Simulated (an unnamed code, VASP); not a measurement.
# CoTe in two plane-wave programs, part 2 of 2

Wanted: the spread between two codes on one cell, functional and k mesh. The cell is taken from a series of runs on this material, whose earlier steps may have relaxed, scaled, displaced or heated it; both programs get it as it stands.

VASP 6.6.1 and the unnamed code.

So far: Set-up; the unnamed code: relaxation of cell and atoms, LDA, DFT+U.

**3. VASP: relaxation of cell and atoms, LDA, DFT+U**

Level of this step: LDA, DFT+U (Co d 3.32 eV), spin-polarised from a ferromagnetic start; plane waves and PAW (Co, Te) (VASP).

The same cell, functional (in two slightly different forms), mesh and smearing now go to VASP, with its own data sets.

Lines of VASP's logs that name or quote its potential files are left out.

The input, INCAR:

```
SYSTEM = CoTe
PREC = Accurate
ENCUT = 600
EDIFF = 1E-07
NELM = 200
ISMEAR = 0
SIGMA = 0.1
LREAL = .FALSE.
ALGO = Normal
GGA = CA
NBANDS = 25
ISPIN = 2
MAGMOM = 1.4 1.4 -0.1 -0.1
LDAU = .TRUE.
LDAUTYPE = 2
LDAUL = 2 -1
LDAUU = 3.32 0
LDAUJ = 0 0
LDAUPRINT = 1
LASPH = .TRUE.
LMAXMIX = 4
LORBIT = 11
LWAVE = .FALSE.
LCHARG = .FALSE.
ISIF = 3
IBRION = 2
NSW = 80
EDIFFG = -0.005
GGA_COMPAT = .FALSE.
NELMIN = 4
KPAR = 2
```

The input, POSCAR:

```
CoTe
1.0
    3.8860000000      0.0000000000      0.0000000000
   -1.9430000000      3.3653750000      0.0000000000
    0.0000000000      0.0000000000      5.3600000000
Co Te
2 2
Direct
    0.0000000000      0.0000000000      0.0000000000
    0.0000000000      0.0000000000      0.5000000000
    0.3333332838      0.6666665676      0.2500000000
    0.6666667162      0.3333334324      0.7500000000
```

The input, KPOINTS:

```
Automatic mesh
0
Gamma
12 12 8
0 0 0
```

Potentials, in the order of the species: Co and Te (LDA family, release 64).

On the command line:

```
$ mpirun -np 2 vasp_std
```

Numbers of over 12 decimals in the logs are rounded to 6 here.

The program printed:

```text
[banner, memory and clock lines left out]
running    2 mpi-ranks, on    1 nodes
 distrk:  each k-point on    1 cores,    2 groups
 distr:  one band on    1 cores,    1 groups

 POSCAR found type information on POSCAR CoTe
 POSCAR found :  2 types and       4 ions
 LDA part: xc-table for (Slater(with rela. corr.)+CA(PZ))
 , standard interpolation
 POSCAR, INCAR and KPOINTS ok, starting setup
 FFT: planning ... GRIDC
 FFT: planning ... GRID_SOFT
 FFT: planning ... GRID
 WAVECAR not read
 entering main loop
       N       E                     dE             d eps       ncg     rms          rms(c)
DAV:   1     0.200753187678E+03    0.20075E+03   -0.13262E+04  9500   0.134E+03
DAV:   2    -0.490246182541E+01   -0.20566E+03   -0.19248E+03  9624   0.283E+02
DAV:   3    -0.186518052502E+02   -0.13749E+02   -0.13195E+02 12006   0.892E+01
DAV:   4    -0.190368097041E+02   -0.38500E+00   -0.38413E+00 11545   0.133E+01
DAV:   5    -0.190501559941E+02   -0.13346E-01   -0.13345E-01 13407   0.251E+00    0.143E+01
DAV:   6    -0.195853316083E+02   -0.53518E+00   -0.60774E+00 10298   0.372E+01    0.964E+00
DAV:   7    -0.189567761997E+02    0.62856E+00   -0.37236E+00 11297   0.348E+01    0.668E+00
DAV:   8    -0.189892678787E+02   -0.32492E-01   -0.83584E-01 11447   0.113E+01    0.461E+00
DAV:   9    -0.191182415754E+02   -0.12897E+00   -0.17526E-01 13794   0.325E+00    0.315E+00
DAV:  10    -0.191658719292E+02   -0.47630E-01   -0.36626E-02 14488   0.210E+00    0.230E+00
DAV:  11    -0.192097111405E+02   -0.43839E-01   -0.54107E-02 14981   0.286E+00    0.926E-01
DAV:  12    -0.192276559460E+02   -0.17945E-01   -0.23470E-02 14630   0.128E+00    0.511E-01
DAV:  13    -0.192341808608E+02   -0.65249E-02   -0.15728E-02 14775   0.135E+00    0.498E-01
DAV:  14    -0.192365696628E+02   -0.23888E-02   -0.36461E-03 13261   0.580E-01    0.380E-01
DAV:  15    -0.192373572309E+02   -0.78757E-03   -0.18419E-03 13792   0.515E-01    0.115E-01
DAV:  16    -0.192374347545E+02   -0.77524E-04   -0.32993E-04 12293   0.128E-01    0.342E-02
DAV:  17    -0.192374717501E+02   -0.36996E-04   -0.10534E-04 13384   0.964E-02    0.212E-02
DAV:  18    -0.192374891903E+02   -0.17440E-04   -0.98532E-05 14178   0.752E-02    0.175E-02
DAV:  19    -0.192374896762E+02   -0.48587E-06   -0.33247E-06 10295   0.159E-02    0.147E-02
DAV:  20    -0.192374895296E+02    0.14656E-06   -0.21164E-07  5779   0.457E-03    0.887E-03
DAV:  21    -0.192374899241E+02   -0.39449E-06   -0.52711E-07  7847   0.956E-03    0.300E-03
DAV:  22    -0.192374900772E+02   -0.15313E-06   -0.56241E-07  6830   0.714E-03    0.734E-04
DAV:  23    -0.192374900958E+02   -0.18549E-07   -0.13617E-07  5791   0.273E-03
   1 F= -.19237490E+02 E0= -.19233583E+02  d E =-.192375E+02  mag=     2.2580
[...]
2 F= -.19265872E+02 E0= -.19261822E+02  d E =-.283819E-01  mag=     2.3485
[...]
3 F= -.19281076E+02 E0= -.19276811E+02  d E =-.435857E-01  mag=     2.4426
[...]
4 F= -.19281179E+02 E0= -.19276836E+02  d E =-.436890E-01  mag=     2.4553
[...]
5 F= -.19283622E+02 E0= -.19278834E+02  d E =-.244330E-02  mag=     2.5838
 trial-energy change:   -0.002443  1 .order   -0.002601   -0.016957    0.011755
 step:   0.7443(harm=  0.7546)  dis= 0.00000  next Energy=   -19.286087 (dE=-0.491E-02)
 bond charge predicted
       N       E                     dE             d eps       ncg     rms          rms(c)
DAV:   1    -0.193213186191E+02   -0.37696E-01   -0.54205E-01 11257   0.905E+00    0.164E+00
DAV:   2    -0.193417855995E+02   -0.20467E-01   -0.37530E-01 11150   0.113E+01    0.194E+00
DAV:   3    -0.192876132078E+02    0.54172E-01   -0.14083E-01 11064   0.756E+00    0.377E-01
DAV:   4    -0.192865923984E+02    0.10208E-02   -0.75129E-03 10183   0.467E-01    0.267E-01
DAV:   5    -0.192860851098E+02    0.50729E-03   -0.74095E-04 13211   0.322E-01    0.103E-01
DAV:   6    -0.192860442646E+02    0.40845E-04   -0.10110E-04 14056   0.116E-01    0.519E-02
DAV:   7    -0.192860438557E+02    0.40889E-06   -0.25594E-05 13678   0.395E-02    0.259E-02
DAV:   8    -0.192860474675E+02   -0.36118E-05   -0.15251E-05 11898   0.331E-02    0.772E-03
DAV:   9    -0.192860486346E+02   -0.11671E-05   -0.27810E-06 11847   0.144E-02    0.345E-03
DAV:  10    -0.192860488755E+02   -0.24090E-06   -0.58794E-07  7179   0.587E-03    0.159E-03
DAV:  11    -0.192860489555E+02   -0.79990E-07   -0.21886E-07  5299   0.302E-03
   6 F= -.19286049E+02 E0= -.19281349E+02  d E =-.486983E-02  mag=     2.5301
 curvature:  -0.53 expect dE=-0.262E-06 dE for cont linesearch -0.149E-06
 trial: gam= 0.00000 g(F)=  0.452E-42 g(S)=  0.497E-06 ort =-0.725E-04 (trialstep = 0.117E+01)
 search vector abs. value=  0.497E-06
 reached required accuracy - stopping structural energy minimisation
```

OUTCAR, selected parts (step 3):

```text
ion  position               nearest neighbor table
   1  0.000  0.000  0.000-   3 2.61   4 2.61   4 2.61   3 2.61   3 2.61   4 2.61   2 2.68   2 2.68

  LATTYP: Found a hexagonal cell.
 ALAT       =     3.8860000000
 C/A-ratio  =     1.3793103448

 Subroutine GETGRP returns: Found 24 space group operations
 (whereof 12 operations were pure point group operations)

The static configuration has the point symmetry D_3d.
 The point group associated with its full space group is D_6h.

 Found     95 irreducible k-points:

   k-points           NKPTS =     95   k-points in BZ     NKDIM =     95   number of bands    NBANDS=     25

   dimension x,y,z NGX =    32 NGY =   32 NGZ =   48
   dimension x,y,z NGXF=    64 NGYF=   64 NGZF=   96

   ENCUT  =  600.0 eV  44.10 Ry    6.64 a.u.   7.76  7.76 10.71*2*pi/ulx,y,z

   NELECT =      30.0000    total number of electrons

 k-points in reciprocal lattice and weights: Automatic mesh
   0.00000000  0.00000000  0.00000000       0.001
   0.08333333  0.00000000  0.00000000       0.005
   0.16666667  0.00000000  0.00000000       0.005
   0.25000000 -0.00000000  0.00000000       0.005
   0.33333333  0.00000000  0.00000000       0.005
   0.41666667  0.00000000  0.00000000       0.005
   0.50000000 -0.00000000  0.00000000       0.003
   0.08333333  0.08333333  0.00000000       0.005
   0.16666667  0.08333333  0.00000000       0.010
[...]
0.33333333  0.00000000  0.50000000       0.005
[...]
0.6711  0.0000 -0.0000 -0.3033 -0.0000
  0.0000  0.4585 -0.0000  0.0000 -0.3033
 -0.0000 -0.0000  0.8270  0.0000  0.0000
 -0.3033  0.0000  0.0000  0.4585 -0.0000
 -0.0000 -0.3033  0.0000 -0.0000  0.6711

 occupancies and eigenvectors

  o =  0.2434  v =  0.0000  0.0000  0.0000  0.0000  0.0000 -0.5785  0.0000 -0.0000 -0.8157 -0.0000      0.0000  0.0000  0.0000  0.0000  0.0000  0.0000  0.0000  0.0000  0.0000  0.0000
  o =  0.2434  v =  0.0000  0.0000  0.0000  0.0000  0.0000  0.0000  0.8157 -0.0000  0.0000  0.5785      0.0000  0.0000  0.0000  0.0000  0.0000  0.0000  0.0000  0.0000  0.0000  0.0000
  o =  0.8270  v =  0.0000  0.0000  0.0000  0.0000  0.0000  0.0000 -0.0000 -1.0000  0.0000  0.0000      0.0000  0.0000  0.0000  0.0000  0.0000  0.0000  0.0000  0.0000  0.0000  0.0000
  o =  0.8759  v = -0.8570 -0.0000 -0.0000 -0.5154 -0.0000  0.0000  0.0000  0.0000  0.0000  0.0000      0.0000  0.0000  0.0000  0.0000  0.0000  0.0000  0.0000  0.0000  0.0000  0.0000
  o =  0.8759  v =  0.0000  0.5154 -0.0000 -0.0000  0.8570  0.0000  0.0000  0.0000  0.0000  0.0000      0.0000  0.0000  0.0000  0.0000  0.0000  0.0000  0.0000  0.0000  0.0000  0.0000
  o =  0.8862  v =  0.0000  0.0000  0.0000  0.0000  0.0000 -0.8157  0.0000  0.0000  0.5785  0.0000      0.0000  0.0000  0.0000  0.0000  0.0000  0.0000  0.0000  0.0000  0.0000  0.0000
  o =  0.8862  v =  0.0000  0.0000  0.0000  0.0000  0.0000  0.0000 -0.5785  0.0000  0.0000  0.8157      0.0000  0.0000  0.0000  0.0000  0.0000  0.0000  0.0000  0.0000  0.0000  0.0000
  o =  0.8916  v =  0.0000 -0.0000 -1.0000  0.0000 -0.0000  0.0000  0.0000  0.0000  0.0000  0.0000      0.0000  0.0000  0.0000  0.0000  0.0000  0.0000  0.0000  0.0000  0.0000  0.0000
  o =  0.9164  v =  0.5154 -0.0000 -0.0000 -0.8570 -0.0000  0.0000  0.0000  0.0000  0.0000  0.0000      0.0000  0.0000  0.0000  0.0000  0.0000  0.0000  0.0000  0.0000  0.0000  0.0000
  o =  0.9164  v =  0.0000 -0.8570  0.0000 -0.0000  0.5154  0.0000  0.0000  0.0000  0.0000  0.0000      0.0000  0.0000  0.0000  0.0000  0.0000  0.0000  0.0000  0.0000  0.0000  0.0000

 average (electrostatic) potential at core
       1 -77.5548       2 -77.5548       3 -85.5966       4 -85.5966

 E-fermi :  10.1314

 spin component 1
 k-point     1 :       0.0000    0.0000    0.0000
  band No.  band energies     occupation
    ...
     11       7.8140      1.00000
     12       7.8140      1.00000
     13       9.2337      1.00000
     14       9.2337      1.00000
     15       9.4364      1.00000
     16      11.1558      0.00000
     17      11.1558      0.00000
     18      11.9047      0.00000
     19      12.2758      0.00000
     20      14.1910      0.00000
    ...

 k-point     2 :       0.0833    0.0000    0.0000
  band No.  band energies     occupation
    ...
     11       7.8088      1.00000
     12       7.8180      1.00000
     13       8.7297      1.00000
     14       9.0417      1.00000
     15       9.4036      1.00000
     16      10.7843      0.00000
     17      11.2975      0.00000
     18      11.8574      0.00000
     19      12.9353      0.00000
     20      14.6315      0.00000
    ...

 k-point     3 :       0.1667    0.0000    0.0000
  band No.  band energies     occupation
    ...
     11       7.7952      1.00000
     12       7.8300      1.00000
     13       7.9588      1.00000
     14       8.6098      1.00000
     15       9.2960      1.00000
     16      10.1907      0.20065
     17      11.5861      0.00000
     18      11.6534      0.00000
     19      13.6792      0.00000
     20      14.8824      0.00000
    ...

 k-point     4 :       0.2500   -0.0000    0.0000
  band No.  band energies     occupation
    ...
     12       7.7768      1.00000
     13       7.8492      1.00000
     14       8.1218      1.00000
     15       9.0700      1.00000
     16       9.5314      1.00000
     17      11.2408      0.00000
     18      11.8622      0.00000
     19      13.5737      0.00000
     20      15.3102      0.00000
     21      15.5881      0.00000
    ...

 k-point     5 :       0.3333    0.0000    0.0000
  band No.  band energies     occupation
    ...
     12       7.6786      1.00000
     13       7.7536      1.00000
     14       7.8722      1.00000
     15       8.6538      1.00000
     16       8.8762      1.00000
     17      10.7918      0.00000
     18      12.0672      0.00000
     19      13.3109      0.00000
     20      15.0485      0.00000
     21      15.3557      0.00000
    ...

 k-point     6 :       0.4167    0.0000    0.0000
  band No.  band energies     occupation
    ...
     12       7.3535      1.00000
     13       7.7045      1.00000
     14       7.8920      1.00000
     15       8.1311      1.00000
     16       8.3521      1.00000
     17      10.5184      0.00000
     18      12.1891      0.00000
     19      13.1625      0.00000
     20      14.7151      0.00000
     21      15.1129      0.00000
    ...

  Total       -0.0031116     -0.0031116      0.0046767      0.0000000     -0.0000000      0.0000000
  in kB       -0.0711208     -0.0711208      0.1068938      0.0000000     -0.0000000      0.0000000
  external PRESSURE =      -0.0117826 kB  Pullay stress =       0.0000000 kB

  energy-cutoff  :      600.00
  volume of cell :       70.10
      direct lattice vectors                 reciprocal lattice vectors
     3.975811698  0.000000000 -0.000000000     0.251520966  0.145215685 -0.000000000
    -1.987905849  3.443154232  0.000000000    -0.000000000  0.290431370 -0.000000000
     0.000000000  0.000000000  5.120553273     0.000000000 -0.000000000  0.195291397

 POSITION                                       TOTAL-FORCE (eV/Angst)
 -----------------------------------------------------------------------------------
      3.97581      0.00000     -0.00000        -0.000000     -0.000000     -0.000000
      3.97581      0.00000      2.56028        -0.000000     -0.000000     -0.000000
      0.00000      2.29544      1.28014        -0.000000     -0.000000      0.000000
      1.98791      1.14772      3.84041         0.000000      0.000000      0.000000
 -----------------------------------------------------------------------------------
    total drift:                                0.000000      0.000000     -0.000000

  FREE ENERGIE OF THE ION-ELECTRON SYSTEM (eV)
  ---------------------------------------------------
  free  energy   TOTEN  =       -19.2860489555 eV

  energy  without entropy=      -19.2766499354  energy(sigma->0) =      -19.28134945

 reached required accuracy - stopping structural energy minimisation

 total charge
# of ion       s       p       d       tot
------------------------------------------
    1        0.385   0.433   7.530   8.348
    2        0.385   0.433   7.530   8.348
    3        1.376   1.966   0.094   3.436
    4        1.376   1.966   0.094   3.436
--------------------------------------------------
tot          3.521   4.798  15.249  23.568

 magnetization (x)
# of ion       s       p       d       tot
------------------------------------------
    1        0.008   0.009   1.390   1.407
    2        0.008   0.009   1.390   1.407
    3        0.022  -0.121   0.003  -0.096
    4        0.022  -0.121   0.003  -0.096
--------------------------------------------------
tot          0.060  -0.224   2.786   2.622

[... 6 further parts left out ...]
```

A U on the itinerant d states of such a compound is hard to justify; it moves the bands at the Fermi level and favours large moments.

**4. Side by side**

Known differences besides the potentials themselves: VASP starts from the moments at which the unnamed code ended; U acts on the PAW sphere in VASP and on atomic orbitals in the unnamed code, so only states and trends compare; the two LDA forms differ slightly; the data sets hold 66 valence electrons in the unnamed code (on its default PAW (the set named soft_2) files) and 30 in VASP; the cutoff is 420 eV in the unnamed code and 600 eV in VASP; VASP's log shows a relativistic correction to its local exchange, the unnamed code's none; the unnamed code adds a Pulay correction to the stress that steers its cell, VASP none; site moments are counted in spheres of each program's own size. Total energies have different zeros and are not compared.

Both answers:

| quantity | unnamed code | VASP | difference |
| --- | --- | --- | --- |
| volume (Å³) | 71.10 | 70.10 | +1.43 % |
| edge a after relaxation, in the typed setting (Å) | 3.989 | 3.976 | +0.33 % |
| edge c after relaxation, in the typed setting (Å) | 5.160 | 5.121 | +0.77 % |
| total moment (μB) | 2.48 | 2.53 | -0.05 |
| moment on Co1 (μB) | 1.40 | 1.41 | -0.01 |
| moment on Co2 (μB) | 1.40 | 1.41 | -0.01 |
| moment on Te3 (μB) | -0.10 | -0.10 | 0.00 |
| moment on Te4 (μB) | -0.10 | -0.10 | 0.00 |

**5. Summary of results**

| Property | Result |
| --- | --- |
| difference in total moment (relaxation of cell and atoms, LDA, DFT+U) | -0.054 μB |
| difference in volume (relaxation of cell and atoms, LDA, DFT+U) | 1.4 % |
| difference in volume (relaxation of cell and atoms, LDA, DFT+U) | +1.4 % |

The difference in volume is 1.4 % (relaxation of cell and atoms, LDA, DFT+U). The data sets hold unlike numbers of valence electrons (66 in the unnamed code and 30 in VASP), so part of the differences may come from the potentials. By the marks of this series, far apart in the relaxation of cell and atoms, LDA, DFT+U pair: the difference in volume, 1.4 %. Among the rows given in per cent, the largest difference of the relaxation of cell and atoms, LDA, DFT+U pair is in volume, +1.4 %. What causes the difference of the relaxation of cell and atoms, LDA, DFT+U pair stays open here. How closely two codes agree says nothing of how well the functional describes the real material.

[Lines on the potential files, build, host, timing and source positions are cut from VASP's logs without a mark.]

[Logs are printed without paths, hosts, clocks, repeated set-up lines and the standing remarks that a program may print on its own settings, such as how far it seeks lower states.]

[Hosts, paths, dates, database ids (printed as entryN), source tags and the programs' standing remarks are cut or masked in the printed files.]

[VASP runs that did not converge can be left out without a line of their own.]
